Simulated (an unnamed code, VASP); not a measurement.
# NiGe in two plane-wave programs, part 2 of 2

Wanted: the spread between two codes on one cell, functional and k mesh. The two relaxations start from unlike cells of this crystal (the structure described is the unnamed code's start), so only their ends are compared.

VASP 6.6.1 and the unnamed code.

So far: Starting point; the unnamed code: relaxation of cell and atoms, BLYP with D3(BJ).

## (3) VASP: relaxation of cell and atoms, BLYP with D3(BJ)

Level of this step: BLYP with D3(BJ), no spin polarisation; plane waves and PAW (Ni, Ge_d) (VASP).

Its own start cell and the same functional (in two slightly different forms), mesh and smearing now go to VASP, with its own data sets.

Lines of VASP's logs that name or quote its potential files are left out.

INCAR reads:

```
SYSTEM = NiGe
PREC = Accurate
ENCUT = 600
EDIFF = 1E-07
NELM = 120
ISMEAR = 0
SIGMA = 0.1
LREAL = .FALSE.
ALGO = Normal
GGA = B5
ALDAX = 1
AGGAX = 1
AGGAC = 1
ALDAC = 0
IVDW = 12
VDW_S6 = 1
VDW_S8 = 2.6996
VDW_A1 = 0.4298
VDW_A2 = 4.2359
NBANDS = 59
LASPH = .TRUE.
LORBIT = 11
LWAVE = .FALSE.
LCHARG = .FALSE.
ISIF = 3
IBRION = 2
NSW = 80
EDIFFG = -0.005
GGA_COMPAT = .FALSE.
NELMIN = 4
KPAR = 2
```

POSCAR reads:

```
NiGe
1.0
    5.4328879186      0.0000000000      0.0000000000
    0.0000000000      3.4194358156      0.0000000000
    0.0000000000      0.0000000000      5.8619145250
Ni Ge
4 4
Direct
    0.9957018629      0.7500000000      0.1937324368
    0.0042981371      0.2500000000      0.8062675632
    0.5042981371      0.2500000000      0.6937324368
    0.4957018629      0.7500000000      0.3062675632
    0.8066504510      0.7500000000      0.5843110229
    0.1933495490      0.2500000000      0.4156889771
    0.6933495490      0.2500000000      0.0843110229
    0.3066504510      0.7500000000      0.9156889771
```

KPOINTS reads:

```
Automatic mesh
0
Gamma
6 10 6
0 0 0
```

PAW data sets: Ni and Ge_d (PBE family, release 64).

Started as:

```
$ mpirun -np 2 vasp_std
```

Numbers of over 12 decimals in the logs are rounded to 6 here.

The program printed:

```text
[banner, memory and clock lines left out]
running    2 mpi-ranks, on    1 nodes
 distrk:  each k-point on    1 cores,    2 groups
 distr:  one band on    1 cores,    1 groups

 POSCAR found type information on POSCAR NiGe
 POSCAR found :  2 types and       8 ions
|                                                                             |
|               ----> ADVICE to this user running VASP <----                  |
|                                                                             |
|     You enforced a specific xc type in the INCAR file but a different       |
|     [... a line on the potential file left out ...]
|     I HOPE YOU KNOW WHAT YOU ARE DOING!                                     |
|                                                                             |

 LDA part: xc-table for (Slater(with rela. corr.)+VWN5), standard interpolation
 POSCAR, INCAR and KPOINTS ok, starting setup
 FFT: planning ... GRIDC
 FFT: planning ... GRID_SOFT
 FFT: planning ... GRID
 WAVECAR not read
 entering main loop
       N       E                     dE             d eps       ncg     rms          rms(c)
DAV:   1     0.109802439338E+04    0.10980E+04   -0.44289E+04 13366   0.470E+03
DAV:   2     0.198068181351E+03   -0.89996E+03   -0.85901E+03 11328   0.107E+03
DAV:   3    -0.199173955511E+02   -0.21799E+03   -0.20811E+03 11331   0.291E+02
DAV:   4    -0.383825091240E+02   -0.18465E+02   -0.18069E+02 12547   0.949E+01
DAV:   5    -0.389077152830E+02   -0.52521E+00   -0.52337E+00 12347   0.179E+01    0.205E+01
DAV:   6    -0.448876373015E+02   -0.59799E+01   -0.63737E+01 13059   0.842E+01    0.280E+01
DAV:   7    -0.349532573206E+02    0.99344E+01   -0.24276E+01 12247   0.577E+01    0.284E+00
DAV:   8    -0.350410385525E+02   -0.87781E-01   -0.25999E+00 13510   0.105E+01    0.313E+00
DAV:   9    -0.349764484457E+02    0.64590E-01   -0.50784E-01 13468   0.694E+00    0.496E-01
DAV:  10    -0.349762071399E+02    0.24131E-03   -0.39427E-02 12138   0.213E+00    0.274E-01
DAV:  11    -0.349764508648E+02   -0.24372E-03   -0.45070E-03 15137   0.564E-01    0.112E-01
DAV:  12    -0.349764584080E+02   -0.75432E-05   -0.43033E-04 13336   0.175E-01    0.326E-02
DAV:  13    -0.349764513960E+02    0.70120E-05   -0.57354E-05 16524   0.660E-02    0.635E-03
DAV:  14    -0.349764521006E+02   -0.70462E-06   -0.11845E-05 11955   0.242E-02    0.316E-03
DAV:  15    -0.349764520138E+02    0.86859E-07   -0.56469E-07 11464   0.721E-03
   1 F= -.42943455E+02 E0= -.42936803E+02  d E =-.429435E+02
[...]
2 F= -.42943455E+02 E0= -.42936796E+02  d E =0.222892E-06
[...]
3 F= -.42943459E+02 E0= -.42936804E+02  d E =-.393963E-05
 curvature:  -0.24 expect dE=-0.479E-05 dE for cont linesearch -0.120E-05
 ZBRENT: interpolating
 opt :   0.3426  next Energy=   -42.943460 (dE=-0.480E-05)
 bond charge predicted
       N       E                     dE             d eps       ncg     rms          rms(c)
DAV:   1    -0.349777699088E+02    0.60245E-03   -0.15410E-04 12568   0.139E-01    0.285E-02
DAV:   2    -0.349777749358E+02   -0.50270E-05   -0.10079E-04 12663   0.120E-01    0.326E-02
DAV:   3    -0.349777591974E+02    0.15738E-04   -0.44679E-05 12529   0.813E-02    0.826E-03
DAV:   4    -0.349777581041E+02    0.10933E-05   -0.29004E-06 14500   0.151E-02    0.179E-03
DAV:   5    -0.349777581492E+02   -0.45087E-07   -0.28177E-07  8061   0.620E-03
   4 F= -.42943458E+02 E0= -.42936804E+02  d E =-.352501E-05
 curvature:  -0.17 expect dE=-0.975E-06 dE for cont linesearch -0.551E-06
 trial: gam=-0.12569 g(F)=  0.370E-05 g(S)=  0.199E-05 ort = 0.855E-05 (trialstep = 0.869E+00)
 search vector abs. value=  0.390E-05
 reached required accuracy - stopping structural energy minimisation
```

From OUTCAR (step 3):

```text
ion  position               nearest neighbor table
   1  0.996  0.750  0.194-   8 2.35   6 2.40   6 2.40   7 2.46   7 2.46   5 2.51   4 2.80   4 2.80
                             2 2.84   2 2.84
   2  0.004  0.250  0.806-   7 2.35   5 2.40   5 2.40   8 2.46   8 2.46   6 2.51   3 2.80   3 2.80
                             1 2.84   1 2.84
   3  0.504  0.250  0.694-   6 2.35   8 2.40   8 2.40   5 2.46   5 2.46   7 2.51   2 2.80   2 2.80
                             4 2.84   4 2.84
   4  0.496  0.750  0.306-   5 2.35   7 2.40   7 2.40   6 2.46   6 2.46   8 2.51   1 2.80   1 2.80
                             3 2.84   3 2.84
   5  0.807  0.750  0.584-   4 2.35   2 2.40   2 2.40   3 2.46   3 2.46   1 2.51   6 2.88   6 2.88

  LATTYP: Found a simple orthorhombic cell.
 ALAT       =     3.4194358156
 B/A-ratio  =     1.5888258214
 C/A-ratio  =     1.7142928954

 Subroutine GETGRP returns: Found  8 space group operations
 (whereof  2 operations were pure point group operations)

The static configuration has the point symmetry S_2 .
 The point group associated with its full space group is D_2h.

 Found     96 irreducible k-points:

   k-points           NKPTS =     96   k-points in BZ     NKDIM =     96   number of bands    NBANDS=     59

   dimension x,y,z NGX =    48 NGY =   28 NGZ =   48
   dimension x,y,z NGXF=    96 NGYF=   56 NGZF=   96

   ENCUT  =  600.0 eV  44.10 Ry    6.64 a.u.  10.85  6.83 11.71*2*pi/ulx,y,z

   NELECT =      96.0000    total number of electrons

 k-points in reciprocal lattice and weights: Automatic mesh
   0.00000000  0.00000000  0.00000000       0.003
   0.16666667  0.00000000  0.00000000       0.006
   0.33333333  0.00000000  0.00000000       0.006
   0.50000000  0.00000000  0.00000000       0.003
   0.00000000  0.10000000  0.00000000       0.006
   0.16666667  0.10000000  0.00000000       0.011
   0.33333333  0.10000000  0.00000000       0.011
   0.50000000  0.10000000  0.00000000       0.006
   0.00000000  0.20000000  0.00000000       0.006
[...]
0.33333333  0.50000000  0.50000000       0.006
   0.50000000  0.50000000  0.50000000       0.003

 Edisp (eV)   -7.96509

 average (electrostatic) potential at core
       1 -82.5586       2 -82.5586       3 -82.5586       4 -82.5586       5 -70.1684
       6 -70.1684       7 -70.1684       8 -70.1684

 E-fermi :   9.1870

 k-point     1 :       0.0000    0.0000    0.0000
  band No.  band energies     occupation
    ...
     44       7.4530      2.00000
     45       7.4875      2.00000
     46       8.0391      2.00000
     47       8.2942      2.00000
     48       8.7116      2.00000
     49       9.7173      0.00000
     50       9.9851      0.00000
     51      13.2569      0.00000
     52      13.4365      0.00000
     53      13.7138      0.00000
    ...

 k-point     2 :       0.1667    0.0000    0.0000
  band No.  band energies     occupation
    ...
     44       7.4621      2.00000
     45       7.5207      2.00000
     46       7.8932      2.00000
     47       8.3804      2.00000
     48       9.0821      1.86210
     49      10.0868      0.00000
     50      10.6487      0.00000
     51      13.0952      0.00000
     52      13.1364      0.00000
     53      13.3603      0.00000
    ...

 k-point     3 :       0.3333    0.0000    0.0000
  band No.  band energies     occupation
    ...
     43       7.4857      2.00000
     44       7.4999      2.00000
     45       7.5315      2.00000
     46       7.6943      2.00000
     47       8.7691      2.00000
     48       9.9073      0.00000
     49      10.8842      0.00000
     50      11.6316      0.00000
     51      12.0893      0.00000
     52      12.1289      0.00000
    ...

 Edisp (eV)   -7.96570

  Total       0.01535    -0.00622     0.00749     0.00000     0.00000     0.00000
  in kB       0.22575    -0.09148     0.11023     0.00000     0.00000     0.00000
  external pressure =        0.08 kB  Pullay stress =        0.00 kB

  energy-cutoff  :      600.00
  volume of cell :      108.92
      direct lattice vectors                 reciprocal lattice vectors
     5.433355939  0.000000000  0.000000000     0.184048314  0.000000000  0.000000000
     0.000000000  3.419566349  0.000000000    -0.000000000  0.292434741  0.000000000
     0.000000000  0.000000000  5.862290710     0.000000000  0.000000000  0.170581783

 POSITION                                       TOTAL-FORCE (eV/Angst)
 -----------------------------------------------------------------------------------
      5.40998      2.56467      1.13569        -0.000918     -0.000000     -0.000740
      0.02338      0.85489      4.72660         0.000918      0.000000      0.000740
      2.74005      0.85489      4.06684         0.000918      0.000000     -0.000740
      2.69330      2.56467      1.79545        -0.000918     -0.000000      0.000740
      4.38280      2.56467      3.42533        -0.001182     -0.000000     -0.004049
      1.05056      0.85489      2.43696         0.001182      0.000000      0.004049
      3.76724      0.85489      0.49419         0.001182      0.000000     -0.004049
      1.66612      2.56467      5.36810        -0.001182     -0.000000      0.004049
 -----------------------------------------------------------------------------------
    total drift:                               -0.000000      0.000000     -0.000000

  FREE ENERGIE OF THE ION-ELECTRON SYSTEM (eV)
  ---------------------------------------------------
  free  energy   TOTEN  =       -42.9434583898 eV

  energy  without entropy=      -42.9301501249  energy(sigma->0) =      -42.93680426

 reached required accuracy - stopping structural energy minimisation

 total charge
# of ion       s       p       d       tot
------------------------------------------
    1        0.457   0.509   8.492   9.457
    2        0.457   0.509   8.492   9.457
    3        0.457   0.509   8.492   9.457
    4        0.457   0.509   8.492   9.457
    5        1.158   1.192  10.079  12.429
    6        1.158   1.192  10.079  12.429
    7        1.158   1.192  10.079  12.429
    8        1.158   1.192  10.079  12.429
--------------------------------------------------
tot          6.461   6.803  74.280  87.544

[... 3 further parts left out ...]
```

CONTCAR:

```
NiGe
   1.00000000000000
     5.4333559391087940    0.0000000000000000    0.0000000000000000
     0.0000000000000000    3.4195663493162067    0.0000000000000000
     0.0000000000000000    0.0000000000000000    5.8622907099269019
  Ni              Ge
     4     4
Direct
     0.9956977436893025    0.7500000000000000    0.1937287653631296
     0.0043022563106975    0.2500000000000000    0.8062712346368703
     0.5043022563106975    0.2500000000000000    0.6937287653631297
     0.4956977436893025    0.7500000000000000    0.3062712346368703
     0.8066466521154887    0.7500000000000000    0.5842992207082763
     0.1933533478845113    0.2500000000000000    0.4157007792917236
     0.6933533478845113    0.2500000000000000    0.0842992207082764
     0.3066466521154886    0.7500000000000000    0.9157007792917237
```

This run has no spin polarisation, so a moment on Ni, if there is one, isn't seen. Dispersion corrections of this kind ignore metallic screening and tend to overbind metals.

## (4) Side by side

Known differences besides the potentials themselves: the data sets hold 128 valence electrons in the unnamed code (on its default PAW (the set named soft_2) files) and 96 in VASP; the cutoff is 420 eV in the unnamed code and 600 eV in VASP; the unnamed code makes its cores anew for this functional, VASP keeps those of its PBE data sets; VASP's log shows a relativistic correction to its local exchange, the unnamed code's none; the unnamed code adds a Pulay correction to the stress that steers its cell, VASP none. Total energies have different zeros and are not compared.

The two programs side by side:

| quantity | unnamed code | VASP | difference |
| --- | --- | --- | --- |
| volume (Å³) | 108.67 | 108.92 | -0.23 % |
| edge a after relaxation, in the typed setting (Å) | 5.424 | 5.433 | -0.17 % |
| edge b after relaxation, in the typed setting (Å) | 3.421 | 3.420 | +0.06 % |
| edge c after relaxation, in the typed setting (Å) | 5.855 | 5.862 | -0.12 % |

## (5) What came out

- difference in volume (relaxation of cell and atoms, BLYP with D3(BJ)): -0.23 %

The difference in volume is -0.23 % (relaxation of cell and atoms, BLYP with D3(BJ)), within the 1.2 % picked in this series as the mark of a large difference, as far as the stopping tolerances let one tell. The data sets hold unlike numbers of valence electrons (128 in the unnamed code and 96 in VASP), so part of the differences may come from the potentials. 1 further pair of this series is not shown here. Such differences can come from data sets, numerical settings and the points named under the comparisons, not from the functional's error against experiment.

[Lines on the potential files, build, host, timing and source positions are cut from VASP's logs without a mark.]

[Logs are printed without paths, hosts, clocks, repeated set-up lines and the standing remarks that a program may print on its own settings, such as how far it seeks lower states.]

[Hosts, paths, dates, database ids (printed as entryN), source tags and the programs' standing remarks are cut or masked in the printed files.]

[VASP runs that did not converge can be left out without a line of their own.]
